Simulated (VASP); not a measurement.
# HfBe5 (P6/mmm) in VASP: a series of runs

HfBe5 is run at these levels: PBEsol; tasks: single point, relaxation of volume and atoms at fixed shape.

All numbers are computed with VASP 6.6.1; they aren't measurements. Logs are shortened: lines on timing, memory, paths and dates and some standing lists are left out, and cuts for length are marked.

### 1 The cell of the first run

It takes space group P6/mmm (No. 191, hexagonal). The conventional cell has a = 4.496 Å, b = 4.496 Å, c = 3.422 Å, α = 90.00°, β = 90.00°, γ = 120.00°. Within 3.5 Å of Hf (site symmetry 6/mmm) lie 18 Be at 2.60 to 2.82 Å and 2 Hf at 3.42 Å. Within 2.8 Å of Be (site symmetry -6m2) lie 9 Be at 2.15 to 2.60 Å and 3 Hf at 2.60 Å. Within 2.9 Å of Be (site symmetry mmm) lie 8 Be at 2.15 to 2.25 Å and 4 Hf at 2.82 Å.

### 2 Single point, PBEsol

Input file INCAR:

```
PREC = Accurate
ENCUT = 600
EDIFF = 1E-6
ISMEAR = -1
SIGMA = 0.1
LREAL = False
LASPH = True
NELM = 120
ALGO = Normal
ISIF = 2
LWAVE = False
LCHARG = False
GGA = PS
NBANDS = 19
GGA_COMPAT = False
```

Input file KPOINTS:

```
Automatic mesh
0
Gamma
  6 6 7
```

Input file POSCAR:

```
HfBe5
1.0
    4.4955046241      0.0000000000      0.0000000000
   -2.2477523121      3.8932212073      0.0000000000
    0.0000000000      0.0000000000      3.4215018492
Hf Be
1 5
Direct
    0.0000000000      0.0000000000      0.0000000000
    0.3333333333      0.6666666667      0.0000000000
    0.6666666667      0.3333333333      0.0000000000
    0.5000000000      0.0000000000      0.5000000000
    0.5000000000      0.5000000000      0.5000000000
    1.0000000000      0.5000000000      0.5000000000
```

Potentials or basis: VASP PAW PBE potentials, release 64 (Hf_pv, Be).

Started as:

```bash
> cat potpaw_PBE.64/Hf_pv/POTCAR potpaw_PBE.64/Be/POTCAR > POTCAR
> mpirun -np 1 vasp_std > vasp.out
```

OUTCAR:

```text
PREC = Accurate
   ENCUT = 600
   EDIFF = 1E-6
   ISMEAR = -1
   LREAL = False
   LASPH = True
   NELM = 120
   ISIF = 2
   GGA = PS

 ion  position               nearest neighbor table
   1  0.000  0.000  0.000-   2 2.60   3 2.60   3 2.60   2 2.60   3 2.60   2 2.60   5 2.82   5 2.82
                             5 2.82   5 2.82   4 2.82   4 2.82   4 2.82   4 2.82   6 2.82   6 2.82
   2  0.333  0.667  0.000-   6 2.15   6 2.15   4 2.15   4 2.15   5 2.15   5 2.15   1 2.60   1 2.60
                             1 2.60
   3  0.667  0.333  0.000-   6 2.15   6 2.15   4 2.15   4 2.15   5 2.15   5 2.15   1 2.60   1 2.60
                             1 2.60
   4  0.500  0.000  0.500-   2 2.15   3 2.15   2 2.15   3 2.15   6 2.25   6 2.25   5 2.25   5 2.25
                             1 2.82   1 2.82   1 2.82   1 2.82
   5  0.500  0.500  0.500-   2 2.15   3 2.15   2 2.15   3 2.15   6 2.25   6 2.25   4 2.25   4 2.25
                             1 2.82   1 2.82   1 2.82   1 2.82
   6  0.000  0.500  0.500-   2 2.15   3 2.15   2 2.15   3 2.15   4 2.25   4 2.25   5 2.25   5 2.25
                             1 2.82   1 2.82   1 2.82   1 2.82

  LATTYP: Found a hexagonal cell.
 ALAT       =     4.4955046241
 C/A-ratio  =     0.7610940562

  Lattice vectors:

 A1 = (   4.4955046241,   0.0000000000,   0.0000000000)
 A2 = (  -2.2477523121,   3.8932212073,   0.0000000000)
 A3 = (   0.0000000000,   0.0000000000,   3.4215018492)

Analysis of symmetry for initial positions (statically):
=====================================================================
 Subroutine PRICEL returns:
 Original cell was already a primitive cell.

 Routine SETGRP: Setting up the symmetry group for a
 hexagonal supercell.

 Subroutine GETGRP returns: Found 24 space group operations
 (whereof 24 operations were pure point group operations)
 out of a pool of 24 trial point group operations.

The static configuration has the point symmetry D_6h.

Analysis of symmetry for dynamics (positions and initial velocities):
=====================================================================
 Subroutine PRICEL returns:
 Original cell was already a primitive cell.

 Routine SETGRP: Setting up the symmetry group for a
 hexagonal supercell.

 Subroutine GETGRP returns: Found 24 space group operations
 (whereof 24 operations were pure point group operations)
 out of a pool of 24 trial point group operations.

The dynamic configuration has the point symmetry D_6h.

 Subroutine INISYM returns: Found 24 space group operations
 (whereof 24 operations are pure point group operations),
 and found     1 'primitive' translations

----------------------------------------------------------------------------------------

                                     Primitive cell

  volume of cell :      59.8831

  direct lattice vectors                    reciprocal lattice vectors
     4.495504624  0.000000000  0.000000000     0.222444438  0.128428356  0.000000000
    -2.247752312  3.893221207  0.000000000     0.000000000  0.256856712  0.000000000
     0.000000000  0.000000000  3.421501849     0.000000000  0.000000000  0.292269314

  length of vectors
     4.495504624  4.495504624  3.421501849     0.256856712  0.256856712  0.292269314

  position of ions in fractional coordinates (direct lattice)
     0.000000000  0.000000000  0.000000000
     0.333333333  0.666666667  0.000000000
     0.666666667  0.333333333  0.000000000
     0.500000000  0.000000000  0.500000000
     0.500000000  0.500000000  0.500000000
     0.000000000  0.500000000  0.500000000

  ion indices of the primitive-cell ions
   primitive index   ion index
                 1           1
                 2           2
                 3           3
                 4           4
                 5           5
                 6           6

----------------------------------------------------------------------------------------

 KPOINTS: Automatic mesh

Automatic generation of k-mesh.
 Grid dimensions read from file:
 generate k-points for:    6    6    7

 Generating k-lattice:

  Cartesian coordinates                     Fractional coordinates (reciprocal lattice)
     0.037074073  0.021404726  0.000000000     0.166666667  0.000000000  0.000000000
     0.000000000  0.042809452  0.000000000     0.000000000  0.166666667  0.000000000
     0.000000000  0.000000000  0.041752759     0.000000000  0.000000000  0.142857143

  Length of vectors
     0.042809452  0.042809452  0.041752759

  Shift w.r.t. Gamma in fractional coordinates (k-lattice)
     0.000000000  0.000000000  0.000000000

 Subroutine IBZKPT returns following result:
 ===========================================

 Found     28 irreducible k-points:

 Following reciprocal coordinates:
            Coordinates               Weight
  0.000000  0.000000  0.000000      1.000000
  0.166667  0.000000  0.000000      6.000000
  0.333333  0.000000  0.000000      6.000000
  0.500000  0.000000  0.000000      3.000000
  0.166667  0.166667  0.000000      6.000000
  0.333333  0.166667  0.000000     12.000000
[... 16 lines left out ...]
  0.166667  0.000000  0.428571     12.000000
  0.333333  0.000000  0.428571     12.000000
 [... further k-points ...]
   k-points           NKPTS =     28   k-points in BZ     NKDIM =     28   number of bands    NBANDS=     19
   number of dos      NEDOS =    301   number of ions     NIONS =      6
   total plane-waves  NPLWV =  36288
   dimension x,y,z NGX =    36 NGY =   36 NGZ =   28
   dimension x,y,z NGXF=    72 NGYF=   72 NGZF=   56
   ions per type =               1   5
   NGX,Y,Z   is equivalent  to a cutoff of  13.31, 13.31, 13.60 a.u.
   NGXF,Y,Z  is equivalent  to a cutoff of  26.63, 26.63, 27.21 a.u.
 SYSTEM =  unknown system
   PREC   = accura    normal or accurate (medium, high low for compatibility)
   ISTART =      0    job   : 0-new  1-cont  2-samecut
   ICHARG =      2    charge: 1-file 2-atom 10-const
   ISPIN  =      1    spin polarized calculation?
   LNONCOLLINEAR =      F non collinear calculations
   LSORBIT =      F    spin-orbit coupling
   LASPH  =      T    aspherical Exc in radial PAW
   ENCUT  =  600.0 eV  44.10 Ry    6.64 a.u.   8.98  8.98  6.83*2*pi/ulx,y,z
   NELM   =    120;   NELMIN=  2; NELMDL= -5     # of ELM steps
   EDIFF  = 0.1E-05   stopping-criterion for ELM
   LREAL  =      F    real-space projection
   EDIFFG = 0.1E-04   stopping-criterion for IOM
   NSW    =      0    number of steps for IOM
   IBRION =     -1    ionic relax: 0-MD 1-quasi-New 2-CG
   NFREE  =      0    steps in history (QN), initial steepest desc. (CG)
   ISIF   =      2    stress and relaxation
   ISYM   =      2    0-nonsym 1-usesym 2-fastsym
   POTIM  = 0.5000    time-step for ionic-motion
   TEBEG  =    0.0;   TEEND  =   0.0 temperature during run
   PSTRESS=    0.0 pullay stress
   NELECT =      20.0000    total number of electrons
   NUPDOWN=      -1.0000    fix difference up-down
   EMIN   =  10.00;   EMAX   =-10.00  energy-range for DOS
   EFERMI =   0.00;   METHOD = LEGACY
   ISMEAR =    -1;   SIGMA  =   0.10  broadening in eV -4-tet -1-fermi 0-gaus
   EFERMI_NEDOS =   21; number of points for ismear=-14 and -15
   IALGO  =     38    algorithm
   IMIX   =      4    mixing-type and parameters
     AMIX     =   0.40;   BMIX     =  1.00
     AMIX_MAG =   1.60;   BMIX_MAG =  1.00
  volume/ion in A,a.u.               =       9.98        67.35
  Fermi-wavevector in a.u.,A,eV,Ry     =   1.135839  2.146424 17.553283  1.290130
  Thomas-Fermi vector in A             =   2.272544
   LORBIT       =      0    0 simple, 1 ext, 2 COOP (PROOUT), +10 PAW based schemes
   GGA     = PS    functional components
   LHFCALC =     F    Hartree Fock is set to
   AEXX    =    0.0000 exact exchange contribution
   IVDW    =     0    specifies the selected vdW correction
   LEPSILON=     F    determine dielectric tensor
   LRPA    =     F    only Hartree local field effects (RPA)
 non-spin polarized calculation
  energy-cutoff  :      600.00
  volume of cell :       59.88
 maximum number of plane-waves:      2012
 NGX is ok and might be reduce to    36
   NGX = 17   NGY = 17   NGZ = 13

 number of electron      19.9999999 magnetization

 Free energy of the ion-electron system (eV)
  ---------------------------------------------------
  ext. energy  EPLUGINS =         0.00000000
  ---------------------------------------------------
  free energy    TOTEN  =       -31.90632335 eV

  energy without entropy =      -31.87324414  energy(sigma->0) =      -31.88978374

 E-fermi :   5.6869     XC(G=0): -11.0263

 val. band max:        5.6741801942   @ k =   0.5000   0.0000   0.0000
 cond. band min:       5.7267796392   @ k =   0.0000   0.0000   0.1429
 fundamental gap:      0.0525994450
 Fermi energy:         5.6869296680

 k-point     1 :       0.0000    0.0000    0.0000
  band No.  band energies     occupation
      1     -24.4811      2.00000
      2     -24.4811      2.00000
      3     -24.2495      2.00000
      4      -3.8814      2.00000
      5       2.2175      2.00000
      6       2.2215      2.00000
[... 11 lines left out ...]
     18      13.4193      0.00000
     19      13.4193      0.00000

 k-point     2 :       0.1667    0.0000    0.0000
  band No.  band energies     occupation
      1     -24.4859      2.00000
      2     -24.4826      2.00000
      3     -24.2489      2.00000
      4      -3.6170      2.00000
      5       0.7921      2.00000
      6       2.3245      2.00000
[... 11 lines left out ...]
     18      13.0854      0.00000
     19      14.3089      0.00000

 k-point     3 :       0.3333    0.0000    0.0000
  band No.  band energies     occupation
      1     -24.4954      2.00000
      2     -24.4857      2.00000
      3     -24.2478      2.00000
      4      -2.8621      2.00000
      5      -0.4715      2.00000
      6       2.3057      2.00000
[... 434 lines left out ...]
      1     -24.4633      2.00000
      2     -24.4600      2.00000
      3     -24.4456      2.00000
      4      -1.7591      2.00000
      5      -0.3694      2.00000
      6       1.9114      2.00000
[... 11 lines left out ...]
     18      13.8200      0.00000
     19      14.0629      0.00000

 k-point    24 :       0.3333    0.0000    0.4286
  band No.  band energies     occupation
      1     -24.4730      2.00000
      2     -24.4633      2.00000
      3     -24.4446      2.00000
      4      -1.1521      2.00000
      5      -0.0097      2.00000
      6       1.0824      2.00000
[... 11 lines left out ...]
     18      13.9693      0.00000
     19      14.1782      0.00000

 [... further k-points ...]

------------------------ aborting loop because EDIFF is reached ----------------------------------------

  FORCE on cell =-STRESS in cart. coord.  units (eV):
  Direction    XX          YY          ZZ          XY          YZ          ZX
  --------------------------------------------------------------------------------------
  -------------------------------------------------------------------------------------
  Total        0.0470548      0.0470548      0.1322548     -0.0000000      0.0000000      0.0000000
  in kB        1.2589548      1.2589548      3.5384878     -0.0000000      0.0000000      0.0000000
  external PRESSURE =       2.0187991 kB  Pullay stress =       0.0000000 kB

 VOLUME and BASIS-vectors are now :
 -----------------------------------------------------------------------------
  energy-cutoff  :      600.00
  volume of cell :       59.88
      direct lattice vectors                 reciprocal lattice vectors
     4.495504624  0.000000000  0.000000000     0.222444438  0.128428356  0.000000000
    -2.247752312  3.893221207  0.000000000     0.000000000  0.256856712  0.000000000
     0.000000000  0.000000000  3.421501849     0.000000000  0.000000000  0.292269314

 POSITION                                       TOTAL-FORCE (eV/Angst)
 -----------------------------------------------------------------------------------
      0.00000      0.00000      0.00000        -0.000000      0.000000     -0.000000
     -0.00000      2.59548      0.00000         0.000000      0.000000      0.000000
      2.24775      1.29774      0.00000         0.000000     -0.000000     -0.000000
      2.24775      0.00000      1.71075        -0.000000      0.000000     -0.000000
      1.12388      1.94661      1.71075        -0.000000      0.000000     -0.000000
     -1.12388      1.94661      1.71075        -0.000000      0.000000     -0.000000
 -----------------------------------------------------------------------------------
    total drift:                                0.000000     -0.000000     -0.000000

  FREE ENERGIE OF THE ION-ELECTRON SYSTEM (eV)
  ---------------------------------------------------
  free  energy   TOTEN  =       -31.9063233518 eV

  energy  without entropy=      -31.8732441351  energy(sigma->0) =      -31.88978374
```

Wall time 27 s (1 thread of Intel Xeon (Emerald Rapids), shared host); peak memory 0.2 GiB.

Results:

```yaml
Free_energy: -31.9063 eV
Pressure: 0.2 GPa
Band_gap_on_the_k_mesh: zero (bands 10 and 11 overlap by 1.28 eV)
```

Stress tensor (GPa, compression positive):
```
0.13 0.00 0.00
0.00 0.13 0.00
0.00 0.00 0.35
```

Levels at points of the mesh, in eV from the Fermi level:
| k point | band 7 | band 8 | band 9 | band 10 | band 11 | band 12 | band 13 | band 14 |
| --- | --- | --- | --- | --- | --- | --- | --- | --- |
| (0.00, 0.00, 0.00) | -3.47 | -1.44 | -1.09 | -0.80 | -0.80 | 2.95 | 2.95 | 4.70 |
| (0.50, 0.00, 0.00) | -3.05 | -1.32 | -0.28 | -0.01 | 1.41 | 2.16 | 2.92 | 3.22 |

Caveat: the PAW data sets were made with another functional, which shifts forces and pressure a little; spin-orbit coupling is left out, which moves the levels of the heavy elements.

(Part 1 of 2 ends here.)

The gap in the log of VASP goes by the Fermi energy; the results here count the filled bands.